How much computing does it take to predict the stiffness of lead as well as a diamond-anvil experiment measures it? The measurements are in "Equation-of-state behavior for different phases of lead under strong compression" (Physical Review B, 1995). They concern the bulk modulus $K_0$ and its pressure derivative $K_0'$ in the face-centred cubic phase.

| quantity, as the paper describes it | measured | unit | conditions | method | source |
| --- | --- | --- | --- | --- | --- |
| bulk modulus: isothermal K0 at zero pressure, H11 equation-of-state fit to present data | 42 ± 3 | GPa | room temperature | energy-dispersive XRD in diamond-anvil cell; lead in mineral oil pressure medium | this paper |
| bulk modulus: isothermal K0 from ultrasonic data | 41.9 | GPa | room temperature | ultrasonic measurement; literature value | earlier work, as cited there |
| bulk modulus derivative: K0' from ultrasonic data | 5.7 | – | room temperature | ultrasonic measurement; literature value | earlier work, as cited there |

The first value is a fit to X-ray volumes below the transition near 14 GPa, with pressures read from ruby luminescence. In this fit $K_0'$ follows from $K_0$ and comes to 6.1; with $K_0'$ free, the same data give 48(5) GPa and 4(1). The errors are statistical, and the data sets scatter more widely: the tied fits to earlier sets run from 39 to 51 GPa. The authors treat the ultrasonic $K_0$, taken from earlier work, as the best value. All data for the face-centred cubic phase pooled, with $K_0'$ free, give 42(5) GPa and 5(1), in agreement with the ultrasonic pair.

The target is a mean miss of 7.1 % or less on the two bulk moduli. That is 3 GPa in 42, the error of the tied fit, which could not test a closer match. One rule is set beforehand: the coarse PBE level is deliberately crude and cannot end the climb, even if it meets the target.

At each level VASP 6.6.1 computes the energy at seven volumes, and a third-order Birch–Murnaghan curve is fitted. The nuclei are static, and spin–orbit coupling, strong in lead, is left out. The table gathers all rungs at once, and they are then taken in turn. Its derivative rows also hold r2SCAN, a level outside the climb that is taken up at the end.

| quantity | level | computed | measured | computed − measured | CPU time in min (processor) |
| --- | --- | --- | --- | --- | --- |
| bulk modulus; bulk modulus (ultrasonic) (GPa) | PBE, coarse k mesh, 300 eV (equation of state) | 40.7 | 42 ± 3; 41.9 | −1.3 (−3.1 %); −1.2 (−2.9 %) | 0.15 (Xeon 6975P) |
|  | LDA (equation of state) | 53.1 |  | +11.1 (+26.4 %); +11.2 (+26.7 %) | 3.2 (Xeon 8259CL) |
|  | PBE (equation of state) | 38.6 |  | −3.4 (−8.2 %); −3.3 (−8.0 %) | 5.4 (Xeon 8375C) |
|  | PBEsol (equation of state) | 47.5 |  | +5.5 (+13.0 %); +5.6 (+13.3 %) | 2.9 (Xeon 8488C) |
|  | PBE+D3(BJ) (equation of state) | 44.7 |  | +2.7 (+6.4 %); +2.8 (+6.7 %) | 3.3 (Xeon 6975P) |
| bulk modulus pressure derivative | PBE, coarse k mesh, 300 eV | 1.98 | 5.7 | −3.72 (−65.2 %) | 0.15 (Xeon 6975P) |
|  | LDA | 5.50 |  | −0.20 (−3.5 %) | 3.2 (Xeon 8259CL) |
|  | PBE | 4.81 |  | −0.89 (−15.6 %) | 5.4 (Xeon 8375C) |
|  | PBE+D3(BJ) | 5.50 |  | −0.20 (−3.5 %) | 3.3 (Xeon 6975P) |
|  | PBEsol | 5.61 |  | −0.09 (−1.5 %) | 2.9 (Xeon 8488C) |
|  | r2SCAN | 5.72 |  | +0.02 (+0.3 %) | 20 (Xeon 8488C) |

Coarse PBE, with a 7×7×7 mesh and a 300 eV cutoff, takes nine seconds of CPU time and misses by only 3.0 %. Its $K_0'$ of 1.98 shows that the curve has the wrong shape, so the good $K_0$ is luck. The next rung should cure this with a 14×14×14 mesh, 600 eV and the Pb_d dataset, which adds the 5d electrons to the valence.

LDA on these settings gives a sensible $K_0'$, but a $K_0$ about 27 % too high. Its cell edge is 4.886 Å against a measured 4.95 Å, the overbinding expected of LDA. A gradient correction should loosen it.

PBE loosens it too far, to 5.041 Å, and is 8.1 % too soft, just outside the target. PBEsol, designed to give better lattice constants, should bring the cell back. It does, to 4.934 Å, but $K_0$ rises to 47.5 GPa, a miss of 13 %, although this matches the free fit's 48(5) GPa. The last rung returns to PBE and adds a pairwise dispersion attraction, D3(BJ), to shrink the cell.

PBE+D3(BJ) gives 4.958 Å and 44.7 GPa. The mean miss is 6.6 %, and the climb stops. The four finer rungs cost 2.9 to 5.4 min on differing processors, so cost does not choose between them.

In the run at the middle volume, `IVDW = 12` switches on the dispersion term. The modulus comes from the curvature of the energies in the closing table.

Input:

```
=== INCAR ===
SYSTEM = Pb
PREC = Accurate ; ENCUT = 600
EDIFF = 1E-7 ; ISMEAR = 1
SIGMA = 0.1 ; LREAL = .False.
LASPH = .True. ; NELM = 80
ALGO = Fast ; ISIF = 2
LWAVE = .False. ; LCHARG = .False.
GGA = PE ; IVDW = 12
IBRION = 2 ; NSW = 40
EDIFFG = -0.01
=== KPOINTS ===
Automatic mesh
0
Gamma
  14 14 14
  0 0 0
=== POSCAR ===
Pb
1.0
    0.0000000000      2.4789482610      2.4789482610
    2.4789482610      0.0000000000      2.4789482610
    2.4789482610      2.4789482610      0.0000000000
  Pb
     1
Direct
     1.0000000000000000    0.0000000000000000    1.0000000000000000
=== PAW datasets ===
Pb_d (PBE set)
[the cell comes from an earlier relaxation]
```

Launched with:

```
mpirun -np 1 vasp_std > vasp.out
```

Output ([...] marks what is left out):

```
--- OSZICAR ---
N       E                     dE             d eps       ncg     rms          rms(c)
[...]
RMM:  15    -0.355745259685E+01    0.15253E-06   -0.32856E-07  1832   0.112E-02    0.167E-03
RMM:  16    -0.355745255887E+01    0.37975E-07   -0.66241E-08  1469   0.430E-03
   1 F= -.39651347E+01 E0= -.39651203E+01  d E =-.396513E+01
--- OUTCAR ---
 Subroutine INISYM returns: Found 48 space group operations
 Found    104 irreducible k-points:
[...]
  in kB       0.41494     0.41494     0.41494    -0.00000    -0.00000     0.00000
  external pressure =        0.41 kB  Pullay stress =        0.00 kB
[...]
 VOLUME and BASIS-vectors are now :
  energy-cutoff  :      600.00
  volume of cell :       30.47
      direct lattice vectors                 reciprocal lattice vectors
     0.000000000  2.478948261  2.478948261    -0.201698441  0.201698441  0.201698441
     2.478948261  0.000000000  2.478948261     0.201698441 -0.201698441  0.201698441
     2.478948261  2.478948261  0.000000000     0.201698441  0.201698441 -0.201698441
[...]
 POSITION                                       TOTAL-FORCE (eV/Angst)
      0.00000      0.00000      0.00000        -0.000000      0.000000     -0.000000
[...]
  FREE ENERGIE OF THE ION-ELECTRON SYSTEM (eV)
  free  energy   TOTEN  =        -3.9651347410 eV
  energy  without entropy=       -3.9650914899  energy(sigma->0) =       -3.96512032
[...]
 reached required accuracy - stopping structural energy minimisation
[...]
[table of the fit, gathered from the runs at each volume]
  V (A^3/cell)   E(sigma->0) (eV)   P (GPa)
      28.6392        -3.947345      3.35
      29.2485        -3.957534      2.08
      29.8578        -3.963273      1.02
      30.4672        -3.965120      0.04
      31.0765        -3.963576     -0.84
      31.6859        -3.959047     -1.54
      32.2952        -3.951844     -2.25
```

Time: 28 s of wall time (26 s of CPU time) on 1 MPI rank of Intel Xeon 6975P-C (Granite Rapids), shared host; peak memory 0.18 GiB.

Neighbouring energies at the minimum differ by only about 2 meV, so small numerical errors matter. The pressures on either side, 1.02 and −0.84 GPa, imply a modulus between 46 and 47 GPa, which would fail the target. The next pair out, 2.08 and −1.54 GPa, gives about 45 GPa, close to the energy fit, so the pressures themselves scatter. The mesh is an unlikely cause: for LDA, PBE and PBEsol, on the same mesh, the neighbouring pressures reproduce the energy fits within half a GPa. The scatter appears only with the dispersion term, whose energies vary smoothly with volume, so its stress is the likelier source, though no run isolates it.

Temperature matters more. The measurements were made at room temperature, whereas the low-temperature bulk modulus of lead, as recalled from its elastic constants, is about 49 GPa. Against that fairer reference for static nuclei, LDA is roughly 8 % too high, while PBEsol is 3 %, PBE+D3(BJ) 9 % and PBE 21 % too low. The dispersion-corrected cell happens to be about as large as the thermally expanded one: 30.47 Å³ per atom, against the 30.33 Å³ used in the paper. Much of the agreement is therefore a cancellation between missing thermal expansion and a static cell that is too large. A pairwise attraction is also hard to justify in a metal whose conduction electrons screen it. Spin–orbit coupling could plausibly shift every level by a few per cent, in a direction these runs do not show, so the order of the closer levels stays open.

The derivative cannot settle the matter. The finer levels span 4.81 to 5.72, while free fits to the various measured data sets range from 4(1) to 7(1).

One further level, r2SCAN, was run on the same mesh and cutoff. Its input replaces PBE and D3 by `METAGGA = R2SCAN` and uses the `Normal` solver. Its total energy is not comparable with the previous one; only the curvature counts.

The input, as changes against the previous one (- removed, + added):

```diff
-INCAR: ALGO = Fast
+INCAR: ALGO = Normal
-INCAR: GGA = PE
-INCAR: IVDW = 12
+INCAR: LMIXTAU = T
+INCAR: METAGGA = R2SCAN
-POSCAR: 0.00000 2.47895 2.47895
-POSCAR: 2.47895 0.00000 2.47895
-POSCAR: 2.47895 2.47895 0.00000
+POSCAR: 0.00000 2.49826 2.49826
+POSCAR: 2.49826 0.00000 2.49826
+POSCAR: 2.49826 2.49826 0.00000
-POSCAR: 1.00000 0.00000 1.00000
+POSCAR: 0.00000 0.00000 0.00000
```

Command:

```
mpirun -np 1 vasp_std > vasp.out
```

Output ([...] marks what is left out):

```
--- OSZICAR ---
N       E                     dE             d eps       ncg     rms          rms(c)
[...]
DAV:  21    -0.562829357313E+02   -0.25268E-06   -0.60612E-08  1485   0.303E-03    0.205E-04
DAV:  22    -0.562829358261E+02   -0.94868E-07   -0.45038E-08  1201   0.291E-03
   1 F= -.56282936E+02 E0= -.56282910E+02  d E =-.562829E+02
--- OUTCAR ---
 Subroutine INISYM returns: Found 48 space group operations
 Found    104 irreducible k-points:
   k-points           NKPTS =    104   k-points in BZ     NKDIM =    104   number of bands    NBANDS=     11
[...]
  in kB        0.0442007      0.0442007      0.0442007     -0.0000000      0.0000000      0.0000000
  external PRESSURE =       0.0442007 kB  Pullay stress =       0.0000000 kB
[...]
 VOLUME and BASIS-vectors are now :
  energy-cutoff  :      600.00
  volume of cell :       31.18
      direct lattice vectors                 reciprocal lattice vectors
     0.000000000  2.498263363  2.498263363    -0.200139028  0.200139028  0.200139028
     2.498263363  0.000000000  2.498263363     0.200139028 -0.200139028  0.200139028
     2.498263363  2.498263363  0.000000000     0.200139028  0.200139028 -0.200139028
[...]
 POSITION                                       TOTAL-FORCE (eV/Angst)
      0.00000      0.00000      0.00000        -0.000000      0.000000     -0.000000
[...]
  FREE ENERGIE OF THE ION-ELECTRON SYSTEM (eV)
  free  energy   TOTEN  =       -56.2829358261 eV
  energy  without entropy=      -56.2828584160  energy(sigma->0) =      -56.28291002
[...]
 reached required accuracy - stopping structural energy minimisation
[...]
[table of the fit, gathered from the runs at each volume]
  V (A^3/cell)   E(sigma->0) (eV)   P (GPa)
      29.3138       -56.265345      3.21
      29.9375       -56.275448      2.00
      30.5612       -56.281107      0.93
      31.1849       -56.282910      0.00
      31.8086       -56.281356     -0.80
      32.4323       -56.276841     -1.50
      33.0560       -56.269731     -2.15
```

The run used 2.6 min of wall time (2.6 min of CPU time) on 1 MPI rank of Intel Xeon Platinum 8488C (Sapphire Rapids), shared host; peak memory 0.19 GiB.

Here the pressures and energies agree on about 43 GPa, so this mesh does not by itself force a gap like the one seen with PBE+D3(BJ).

| quantity | unit | measured | r2SCAN (equation of state): value, miss |
| --- | --- | --- | --- |
| bulk modulus | GPa | 42 ± 3 | 43.3, +1.3 (+3.0 %) |
| bulk modulus (ultrasonic) | GPa | 41.9 | 43.3, +1.4 (+3.3 %) |
| CPU time of the runs behind the values | min |  | 20 (Xeon 8488C) |

r2SCAN misses the two moduli by about 3 %. The table just above lacks the derivative, which the earlier comparison gives as 5.72, close to the ultrasonic 5.7. Its cell, at 4.997 Å, is already larger than the room-temperature one, and its modulus is roughly 12 % below the low-temperature value, so this closer hit leans on the same cancellation. Relaxations with AM05 and RPBE were planned but did not finish in time.

PBE+D3(BJ) is the first admissible level to meet the target, but its margin is smaller than the disagreement between its own energies and pressures. Its 44.7 GPa serves as an estimate of lead's stiffness at room temperature, not as proof that the method describes the static crystal correctly.
